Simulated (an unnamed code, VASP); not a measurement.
# Cross-check of Al2O3 between VASP and the unnamed code

One calculation is typed for both programs; each brings its own data sets. How far apart do they land? The cell is taken from a series of runs on this material, whose earlier steps may have relaxed, scaled, displaced or heated it; both programs get it as it stands.

Calculated with the unnamed code; plane waves, with VASP 6.6.1 beside it; PBEsol.

### Step 1. Starting point

Symmetry: Pnnm, No. 58, orthorhombic system. Conventional cell: a = 4.666 Å, b = 9.666 Å, c = 3.003 Å, α = 90.00°, β = 90.00°, γ = 90.00°. Nearest to Al lie 4 O at 1.68 to 1.81 Å. Nearest to O lie 3 Al at 1.80 to 1.81 Å. Nearest to O lie 2 Al at 1.68 Å. Farther neighbours and most contacts between anions are not listed.

### Step 2. VASP: relaxation of cell and atoms, PBEsol

The relaxed volume is the usual yardstick between codes: in a stiff, nearly cubic crystal its relative difference is about their pressure difference at one cell divided by the bulk modulus.

Lines of VASP's logs that name or quote its potential files are left out.

The input, INCAR:

```
SYSTEM = Al2O3
PREC = Accurate
ENCUT = 600
EDIFF = 1E-07
NELM = 120
ISMEAR = 0
SIGMA = 0.01
LREAL = .FALSE.
ALGO = Normal
GGA = PS
NBANDS = 34
LORBIT = 11
LWAVE = .FALSE.
LCHARG = .FALSE.
ISIF = 3
IBRION = 2
NSW = 80
EDIFFG = -0.005
LASPH = .TRUE.
GGA_COMPAT = .FALSE.
NELMIN = 4
EFERMI = MIDGAP
KPAR = 2
```

The input, POSCAR:

```
Al2O3
1.0
    4.6656060000      0.0000000000      0.0000000000
    0.0000000000      9.6659840000      0.0000000000
    0.0000000000      0.0000000000      3.0032190000
Al O
4 6
Direct
    0.4255899448      0.3300896215      0.4999999168
    0.5744100552      0.6699104820      0.4999999168
    0.9255899448      0.1699104820      0.9999999168
    0.0744100552      0.8300896215      0.9999999168
    0.7465905822      0.2255859827      0.4999999168
    0.0000000000      0.0000000517      0.9999999168
    0.7534094178      0.7255859827      0.9999999168
    0.2465905822      0.2744141207      0.9999999168
    0.2534094178      0.7744141207      0.4999999168
    0.5000000000      0.5000000517      0.4999999168
```

The input, KPOINTS:

```
Automatic mesh
0
Gamma
4 2 6
0 0 0
```

PAW data sets: Al and O (PBE family, release 64).

Run with:

```console
> mpirun -np 2 vasp_std
```

Numbers of over 12 decimals in the logs are rounded to 6 here.

Output:

```text
[banner, memory and clock lines left out]
running    2 mpi-ranks, on    1 nodes
 distrk:  each k-point on    1 cores,    2 groups
 distr:  one band on    1 cores,    1 groups

 POSCAR found type information on POSCAR AlO
 POSCAR found :  2 types and      10 ions
|                                                                             |
|               ----> ADVICE to this user running VASP <----                  |
|                                                                             |
|     You enforced a specific xc type in the INCAR file but a different       |
|     [... a line on the potential file left out ...]
|     I HOPE YOU KNOW WHAT YOU ARE DOING!                                     |
|                                                                             |

 LDA part: xc-table for (Slater+PW92), standard interpolation
 POSCAR, INCAR and KPOINTS ok, starting setup
 FFT: planning ... GRIDC
 FFT: planning ... GRID_SOFT
 FFT: planning ... GRID
 WAVECAR not read
 entering main loop
       N       E                     dE             d eps       ncg     rms          rms(c)
DAV:   1     0.277568993710E+03    0.27757E+03   -0.25138E+04  1632   0.142E+03
DAV:   2    -0.650597388952E+02   -0.34263E+03   -0.32625E+03  2156   0.290E+02
DAV:   3    -0.877443093880E+02   -0.22685E+02   -0.22558E+02  2066   0.795E+01
DAV:   4    -0.880161832124E+02   -0.27187E+00   -0.27165E+00  1992   0.968E+00
DAV:   5    -0.880204038907E+02   -0.42207E-02   -0.42196E-02  2006   0.120E+00    0.194E+01
DAV:   6    -0.772038284716E+02    0.10817E+02   -0.42492E+01  1876   0.335E+01    0.740E+00
DAV:   7    -0.770735463123E+02    0.13028E+00   -0.86782E-01  1822   0.503E+00    0.391E+00
DAV:   8    -0.769874420907E+02    0.86104E-01   -0.10866E-01  2032   0.252E+00    0.108E+00
DAV:   9    -0.769920897779E+02   -0.46477E-02   -0.30132E-02  1884   0.125E+00    0.319E-01
DAV:  10    -0.769959018174E+02   -0.38120E-02   -0.41095E-03  1740   0.335E-01    0.220E-01
DAV:  11    -0.769983908052E+02   -0.24890E-02   -0.25231E-03  1784   0.282E-01    0.543E-02
DAV:  12    -0.769984958813E+02   -0.10508E-03   -0.29637E-04  1976   0.109E-01    0.193E-02
DAV:  13    -0.769985772198E+02   -0.81338E-04   -0.14459E-04  1726   0.642E-02    0.166E-02
DAV:  14    -0.769985827346E+02   -0.55148E-05   -0.32267E-05  1896   0.329E-02    0.215E-03
DAV:  15    -0.769985831185E+02   -0.38391E-06   -0.14167E-06  1930   0.691E-03    0.107E-03
DAV:  16    -0.769985831870E+02   -0.68543E-07   -0.13632E-07  1448   0.192E-03
   1 F= -.76998583E+02 E0= -.76998583E+02  d E =-.769986E+02
[...]
2 F= -.76998454E+02 E0= -.76998454E+02  d E =0.129433E-03
[...]
3 F= -.76998667E+02 E0= -.76998667E+02  d E =-.840893E-04
[...]
4 F= -.76998682E+02 E0= -.76998682E+02  d E =-.148244E-04
[...]
5 F= -.76998684E+02 E0= -.76998684E+02  d E =-.168807E-04
[...]
6 F= -.76998694E+02 E0= -.76998694E+02  d E =-.968266E-05
 trial-energy change:   -0.000010  1 .order   -0.000010   -0.000012   -0.000008
 step:   2.5714(harm=  2.5714)  dis= 0.00062  next Energy=   -76.998702 (dE=-0.182E-04)
 bond charge predicted
       N       E                     dE             d eps       ncg     rms          rms(c)
DAV:   1    -0.769987226741E+02   -0.28808E-04   -0.38763E-03  1640   0.385E-01    0.294E-02
DAV:   2    -0.769987093984E+02    0.13276E-04   -0.63596E-05  2076   0.518E-02    0.162E-02
DAV:   3    -0.769987017229E+02    0.76755E-05   -0.11929E-05  2052   0.263E-02    0.552E-03
DAV:   4    -0.769987011126E+02    0.61030E-06   -0.25784E-06  2010   0.978E-03    0.134E-03
DAV:   5    -0.769987010176E+02    0.95018E-07   -0.12495E-07  1266   0.286E-03
   7 F= -.76998701E+02 E0= -.76998701E+02  d E =-.168606E-04
 curvature:  -1.71 expect dE=-0.129E-04 dE for cont linesearch -0.859E-08
 trial: gam= 0.52931 g(F)=  0.588E-05 g(S)=  0.165E-05 ort =-0.307E-06 (trialstep = 0.118E+01)
 search vector abs. value=  0.125E-04
 reached required accuracy - stopping structural energy minimisation
```

OUTCAR, selected parts (step 2):

```text
ion  position               nearest neighbor table
   1  0.426  0.330  0.500-  10 1.68   8 1.80   8 1.80   5 1.81   3 3.18   3 3.18   3 3.18   3 3.18
                             2 3.36
   2  0.574  0.670  0.500-  10 1.68   7 1.80   7 1.80   9 1.81   4 3.18   4 3.18   4 3.18   4 3.18
                             1 3.36
   3  0.926  0.170  1.000-   6 1.68   5 1.80   5 1.80   8 1.81   1 3.18   1 3.18   1 3.18   1 3.18
                             4 3.36
   4  0.074  0.830  1.000-   6 1.68   9 1.80   9 1.80   7 1.81   2 3.18   2 3.18   2 3.18   2 3.18
                             3 3.36
   5  0.747  0.226  0.500-   3 1.80   3 1.80   1 1.81
   6  0.000  0.000  1.000-   4 1.68   3 1.68
   7  0.753  0.726  1.000-   2 1.80   2 1.80   4 1.81
   8  0.247  0.274  1.000-   1 1.80   1 1.80   3 1.81
   9  0.253  0.774  0.500-   4 1.80   4 1.80   2 1.81
  10  0.500  0.500  0.500-   1 1.68   2 1.68

  LATTYP: Found a simple orthorhombic cell.
 ALAT       =     3.0032190000
 B/A-ratio  =     1.5535350569
 C/A-ratio  =     3.2185411720

 Subroutine GETGRP returns: Found  8 space group operations
 (whereof  4 operations were pure point group operations)

The static configuration has the point symmetry C_2h.
 The point group associated with its full space group is D_2h.

 Found     24 irreducible k-points:

   k-points           NKPTS =     24   k-points in BZ     NKDIM =     24   number of bands    NBANDS=     34

   dimension x,y,z NGX =    40 NGY =   80 NGZ =   24
   dimension x,y,z NGXF=    80 NGYF=  160 NGZF=   48

   ENCUT  =  600.0 eV  44.10 Ry    6.64 a.u.   9.32 19.31  6.00*2*pi/ulx,y,z

   NELECT =      48.0000    total number of electrons

 k-points in reciprocal lattice and weights: Automatic mesh
   0.00000000  0.00000000  0.00000000       0.021
   0.25000000  0.00000000  0.00000000       0.042
   0.50000000  0.00000000  0.00000000       0.021
   0.00000000  0.50000000  0.00000000       0.021
   0.25000000  0.50000000  0.00000000       0.042
   0.50000000  0.50000000  0.00000000       0.021
   0.00000000  0.00000000  0.16666667       0.042
   0.25000000  0.00000000  0.16666667       0.083
   0.50000000  0.00000000  0.16666667       0.042
[...]
0.25000000  0.50000000  0.50000000       0.042
   0.50000000  0.50000000  0.50000000       0.021

 average (electrostatic) potential at core
       1 -75.8880       2 -75.8880       3 -75.8880       4 -75.8880       5 -72.4582
       6 -70.6514       7 -72.4582       8 -72.4582       9 -72.4582      10 -70.6514

 E-fermi :   3.7372

 k-point     1 :       0.0000    0.0000    0.0000
  band No.  band energies     occupation
    ...
     20       0.3128      2.00000
     21       0.7130      2.00000
     22       1.4862      2.00000
     23       1.9809      2.00000
     24       2.0409      2.00000
     25       5.4336      0.00000
     26       7.1121      0.00000
     27       8.3112      0.00000
     28       8.4101      0.00000
     29       8.8645      0.00000
    ...

 k-point     2 :       0.2500    0.0000    0.0000
  band No.  band energies     occupation
    ...
     20      -0.0792      2.00000
     21       0.7526      2.00000
     22       1.3184      2.00000
     23       1.9932      2.00000
     24       2.0353      2.00000
     25       6.2730      0.00000
     26       7.7142      0.00000
     27       8.4575      0.00000
     28       8.7941      0.00000
     29       8.8552      0.00000
    ...

 k-point     3 :       0.5000    0.0000    0.0000
  band No.  band energies     occupation
    ...
     20      -0.4836      2.00000
     21       0.9738      2.00000
     22       0.9738      2.00000
     23       2.0176      2.00000
     24       2.0176      2.00000
     25       7.8587      0.00000
     26       7.8587      0.00000
     27       8.5517      0.00000
     28       8.5517      0.00000
     29       9.5046      0.00000
    ...

  Total       -0.0054497     -0.0176126      0.0010447      0.0000000      0.0000000      0.0000000
  in kB       -0.0645132     -0.2084948      0.0123666      0.0000000      0.0000000      0.0000000
  external PRESSURE =      -0.0868805 kB  Pullay stress =       0.0000000 kB

  energy-cutoff  :      600.00
  volume of cell :      135.34
      direct lattice vectors                 reciprocal lattice vectors
     4.661757059 -0.000000000  0.000000000     0.214511393  0.000000000  0.000000000
    -0.000000000  9.670661893  0.000000000     0.000000000  0.103405538  0.000000000
     0.000000000  0.000000000  3.002150672     0.000000000  0.000000000  0.333094541

 POSITION                                       TOTAL-FORCE (eV/Angst)
 -----------------------------------------------------------------------------------
      1.98329      3.19223      1.50108        -0.003625      0.000170      0.000000
      2.67847      6.47843      1.50108         0.003625     -0.000170      0.000000
      4.31416      1.64310      3.00215        -0.003625     -0.000170      0.000000
      0.34759      8.02756      3.00215         0.003625      0.000170      0.000000
      3.47977      2.18219      1.50108        -0.000085     -0.004157      0.000000
     -0.00000      0.00000      3.00215         0.000000      0.000000      0.000000
      3.51286      7.01752      3.00215         0.000085     -0.004157      0.000000
      1.14889      2.65314      3.00215        -0.000085      0.004157      0.000000
      1.18199      7.48848      1.50108         0.000085      0.004157      0.000000
      2.33088      4.83533      1.50108         0.000000      0.000000      0.000000
 -----------------------------------------------------------------------------------
    total drift:                               -0.001134     -0.001805      0.000891

  FREE ENERGIE OF THE ION-ELECTRON SYSTEM (eV)
  ---------------------------------------------------
  free  energy   TOTEN  =       -76.9987010176 eV

  energy  without entropy=      -76.9987010176  energy(sigma->0) =      -76.99870102

 reached required accuracy - stopping structural energy minimisation

 total charge
# of ion       s       p       d       tot
------------------------------------------
    1        0.347   0.450   0.000   0.797
    2        0.347   0.450   0.000   0.797
    3        0.347   0.450   0.000   0.797
    4        0.347   0.450   0.000   0.797
    5        1.536   3.629   0.000   5.165
    6        1.540   3.614   0.000   5.154
    7        1.536   3.629   0.000   5.165
    8        1.536   3.629   0.000   5.165
    9        1.536   3.629   0.000   5.165
   10        1.540   3.614   0.000   5.154
--------------------------------------------------
tot         10.612  23.543   0.000  34.156

[... 3 further parts left out ...]
```

The gap is read on the k-mesh alone, so it is an upper bound where the band edges lie off the mesh. The PAW data sets were made with PBE, which is usual practice but a small mismatch for other functionals. The run keeps the 8 symmetry operations of its start, so it cannot find a distortion of lower symmetry.

(Continued in part 2 of 2.)

[Lines on the potential files, build, host, timing and source positions are cut from VASP's logs without a mark.]

[Logs are printed without paths, hosts, clocks, repeated set-up lines and the standing remarks that a program may print on its own settings, such as how far it seeks lower states.]

[Hosts, paths, dates, database ids (printed as entryN), source tags and the programs' standing remarks are cut or masked in the printed files.]

[VASP runs that did not converge can be left out without a line of their own.]
